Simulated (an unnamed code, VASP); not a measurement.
YIn: VASP beside the unnamed code

```
CELL_PARAMETERS angstrom
3.49412 0.00000 0.00000
0.00000 3.49412 0.00000
0.00000 0.00000 4.61468
ATOMIC_POSITIONS crystal
Y 0.50000 0.50000 0.50000
In 0.00000 0.00000 0.00000
```

Alike in both runs: task single point; functional PBEsol; k mesh 14 × 14 × 14; occupations gaussian, width 0.15 eV; no spin polarisation.

```csv
,VASP,unnamed code
version,VASP 6.6.1,unnamed code
potentials or method,"VASP PAW PBE potentials, release 64 (Y_sv, In_d), cutoff 520 eV","scalar-relativistic, plane waves, PAW"
valence electrons in the cell,24,24
```

The unnamed code gave:

| Property | Result |
| --- | --- |
| gap on the k mesh at the Fermi level (eV) | none |
| pressure (GPa) | -5.5 |
| traceless stress, the component that is largest in VASP (GPa) | -1.42 |

Estimate VASP's values.

gap on the k mesh at the Fermi level (eV): none; pressure (GPa): -5.5; traceless stress, the component that is largest in VASP (GPa): -1.38.

VASP's potentials were made for PBE, not for PBEsol. A gap of «none» marks a metal or a gap that the smearing closes. The functional is the same, so the differences come from potentials, cutoffs and numerics.

Cost of the runs:

- unnamed code: 8.5 s of wall time on 1 thread of an Intel Xeon 6975P-C (Granite Rapids), started by `dft run input.yaml --threads 1 --pin off --max-ram 2048MiB --backend cpu --events-out ev --progress --plain --runs-dir out`.

Each time is that of a single run on a host shared with other jobs, which can slow it. A run may also have computed things that aren't shown. The unnamed code was a development build. These times show the scale of the cost.
